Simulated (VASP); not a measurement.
# LaRu2: the relaxed cell at several levels, part 3 of 3

Aim: relax LaRu2 at several levels and hold each cell against experiment. The start is a cell from a database of measured crystal structures.

VASP 6.6.1, plane waves and PAW; the level of theory is named at each step.

Still holding for the runs below: The k-mesh is coarse for a metal.

So far. Step 3 (Relaxation with LDA): It ends at 17.91 Å³/atom, -6.2 % from the start, with -0.05 GPa left. The conventional cell has a = 7.548 Å. Step 4 (Relaxation with PBE): It ends at 19.09 Å³/atom, under 0.05 % from the start, with 0.00 GPa left. The conventional cell has a = 7.709 Å.

## 5. Relaxation with r2SCAN (continued)

Level of this step: r2SCAN; plane waves and PAW (La, Ru_pv) (VASP).

Relaxation path:

| step | energy less that of the first step (eV) | largest force (eV/Å) | pressure (GPa) | volume (Å³) |
| --- | --- | --- | --- | --- |
| 1 | 0.0000 | 0.0000 | -1.92 | 114.58 |
| 2 | 0.0134 | 0.0000 | 3.23 | 110.83 |
| 3 | -0.0091 | 0.0000 | -0.02 | 113.10 |

```
conventional cell, symmetrised  before  after  change
                         a (Å)   7.710  7.677  -0.4 %
                         b (Å)   7.710  7.677  -0.4 %
                         c (Å)   7.710  7.677  -0.4 %
              volume (Å³/atom)   19.10  18.85  -1.3 %
```

Final coordinates:

```cif
data_structure
_symmetry_space_group_name_H-M 'P 1'
_symmetry_Int_Tables_number 1
_cell_length_a 5.4283
_cell_length_b 5.4283
_cell_length_c 5.4283
_cell_angle_alpha 60.000
_cell_angle_beta 60.000
_cell_angle_gamma 60.000
_cell_volume 113.10
loop_
_atom_site_label
_atom_site_type_symbol
_atom_site_fract_x
_atom_site_fract_y
_atom_site_fract_z
_atom_site_occupancy
La1 La 0.00000 0.00000 0.00000 1
La2 La 0.25000 0.25000 0.25000 1
Ru3 Ru 0.62500 0.62500 0.62500 1
Ru4 Ru 0.12500 0.62500 0.62500 1
Ru5 Ru 0.62500 0.62500 0.12500 1
Ru6 Ru 0.62500 0.12500 0.62500 1
```

It ends at 18.85 Å³/atom, -1.3 % from the start, with -0.02 GPa left. The conventional cell has a = 7.677 Å.

## 6. Relaxation with PBEsol + D3(BJ)

This step: PBEsol with D3(BJ); plane waves and PAW (La, Ru_pv) (VASP 6.6.1).

A dispersion term adds the long-range attraction that semilocal functionals lack. D3 with Becke-Johnson damping keeps a finite attraction at short range.

INCAR

```
SYSTEM = LaRu2
PREC = Accurate
ENCUT = 520
EDIFF = 1E-06
NELM = 100
ISMEAR = -1
SIGMA = 0.05
LREAL = .FALSE.
ALGO = Normal
GGA = PS
IVDW = 12
NBANDS = 48
LASPH = .TRUE.
LORBIT = 11
LWAVE = .FALSE.
LCHARG = .FALSE.
KPAR = 2
IBRION = 2
NSW = 60
ISIF = 3
EDIFFG = -0.01
```

POSCAR

```
LaRu2
1.0
    0.0000000000      3.8550000000      3.8550000000
    3.8550000000      0.0000000000      3.8550000000
    3.8550000000      3.8550000000      0.0000000000
La Ru
2 4
Direct
    0.0000000000      0.0000000000      0.0000000000
    0.2500000000      0.2500000000      0.2500000000
    0.6250000000      0.6250000000      0.6250000000
    0.1250000000      0.6250000000      0.6250000000
    0.6250000000      0.6250000000      0.1250000000
    0.6250000000      0.1250000000      0.6250000000
```

KPOINTS

```
Automatic mesh
0
Gamma
5 5 5
0 0 0
```

PAW data sets: La and Ru_pv (PBE family, release 64).

Started as:

```sh
mpirun -np 2 vasp_std
```

What it wrote:

```text
[banner, memory and clock lines left out]
running    2 mpi-ranks, on    1 nodes
[...]
[... a notice as in an earlier step ...]

 LDA part: xc-table for (Slater+PW92), standard interpolation
 POSCAR, INCAR and KPOINTS ok, starting setup
[...]
entering main loop
       N       E                     dE             d eps       ncg     rms          rms(c)
[... 16 cycles as in an earlier step ...]
   1 F= -.55208407E+02 E0= -.55174981E+02  d E =-.552084E+02
[... from here on, the cycles between the ionic steps are left out ...]
   2 F= -.54524285E+02 E0= -.54496183E+02  d E =0.684122E+00
   3 F= -.55533698E+02 E0= -.55502312E+02  d E =-.325290E+00
   4 F= -.55534152E+02 E0= -.55502832E+02  d E =-.325745E+00
[...]
reached required accuracy - stopping structural energy minimisation
```

Wall time 2 min (2 MPI ranks of Intel Xeon 6975P-C (Granite Rapids), shared host); peak memory 0.61 GiB; 3.9 min of CPU time.

From OUTCAR (step 6):

```text
 Edisp (eV)   -3.76414

 Edisp (eV)   -3.77357

  Total      -0.05229    -0.05229    -0.05229     0.00000     0.00000    -0.00000
  in kB      -0.78971    -0.78971    -0.78971     0.00000     0.00000    -0.00000
  external pressure =       -0.79 kB  Pullay stress =        0.00 kB

 POSITION                                       TOTAL-FORCE (eV/Angst)
 -----------------------------------------------------------------------------------
      0.00000      3.75725      3.75725        -0.000000     -0.000000     -0.000000
      1.87863      1.87863      1.87863        -0.000000      0.000000      0.000000
      4.69656      4.69656      4.69656        -0.000000      0.000000      0.000000
      4.69656      2.81794      2.81794        -0.000000      0.000000      0.000000
      2.81794      2.81794      4.69656         0.000000      0.000000      0.000000
      2.81794      4.69656      2.81794         0.000000      0.000000      0.000000
 -----------------------------------------------------------------------------------
    total drift:                                0.000000      0.000000      0.000000

  FREE ENERGIE OF THE ION-ELECTRON SYSTEM (eV)
  ---------------------------------------------------
  free  energy   TOTEN  =       -55.5341522049 eV

  energy  without entropy=      -55.4715108360  energy(sigma->0) =      -55.50283152

[... 2 parts as in an earlier step ...]

[... 2 further parts left out ...]
[key lines of the parts left out:]
E-fermi :  11.6995
```

Dispersion corrections of this kind ignore metallic screening and tend to overbind metals.

It ends at 17.68 Å³/atom, -7.4 % from the start, with -0.08 GPa left. The conventional cell has a = 7.515 Å. Against plain PBEsol, the dispersion term moves a by -1.1 %.

## 7. The cells as a table

This step: relaxed cells at several levels; plane waves and PAW (VASP 6.6.1).

No new run; the numbers come from the runs before.

Lengths are those of the conventional cell; cost is the wall time of each run, as given at its step, times its ranks, without the set-up around it. Results by level, by row:

```csv
level,volume (Å³/atom),change from the start (%),a (Å),cost (core minutes)
PBEsol,18.27,-4.3,7.597,3.33
LDA,17.91,-6.2,7.548,2.9
PBE,19.09,0,7.709,2
r2SCAN,18.85,-1.3,7.677,7.8
PBEsol + D3(BJ),17.68,-7.4,7.515,3.93
```

## 8. Summary of results

| Item | Value |
| --- | --- |
| volume, PBEsol | 18.27 Å³/atom |
| volume, LDA | 17.91 Å³/atom |
| volume, PBE | 19.09 Å³/atom |
| volume, r2SCAN | 18.85 Å³/atom |
| volume, PBEsol + D3(BJ) | 17.68 Å³/atom |

**Reading.** For LaRu2 the levels give volumes between 17.68 Å³/atom (PBEsol + D3(BJ)) and 19.09 Å³/atom (PBE), a spread of 8.0 %, while the cost of the finished runs spans a factor of 3.9. Against the volume of the start, a cell from experiment, PBE comes nearest (under 0.05 %) and PBEsol + D3(BJ) lies farthest (-7.4 %); thermal expansion is in that cell alone. Within 2 % of it: PBE and r2SCAN. The costs hold the number of ionic steps as well as the price of the functional. Adding D3(BJ) to PBEsol changes the volume by -3.2 % (a by -1.1 %). Pairwise corrections of the D and TS kind ignore the screening in a metal, so they may overbind here. Within 0.02 Å all end in space group Fd-3m; the runs can't lower the symmetry of the start. The k-sampling is coarse for a metal, so the Fermi level, pressures and the shape of the cell carry errors. Each is a single relaxation on the plane waves of the start cell, so larger changes of volume carry a basis-set error that was not tested here. Zero-point and thermal expansion are not included.

[Lines on the potential files, build, host, timing and source positions are cut from VASP's logs without a mark.]

[Logs are printed without paths, hosts, clocks, repeated set-up lines and the standing remarks that a program may print on its own settings, such as how far it seeks lower states.]

[Hosts, paths, dates, database ids (printed as entryN), source tags and the programs' standing remarks are cut or masked in the printed files.]

[A measured line is paired with the nearest computed mode of its activity, which favours agreement.]

[In band tables of VASP the shares of atoms and orbitals are scaled to a sum of 1 inside the atoms' spheres.]
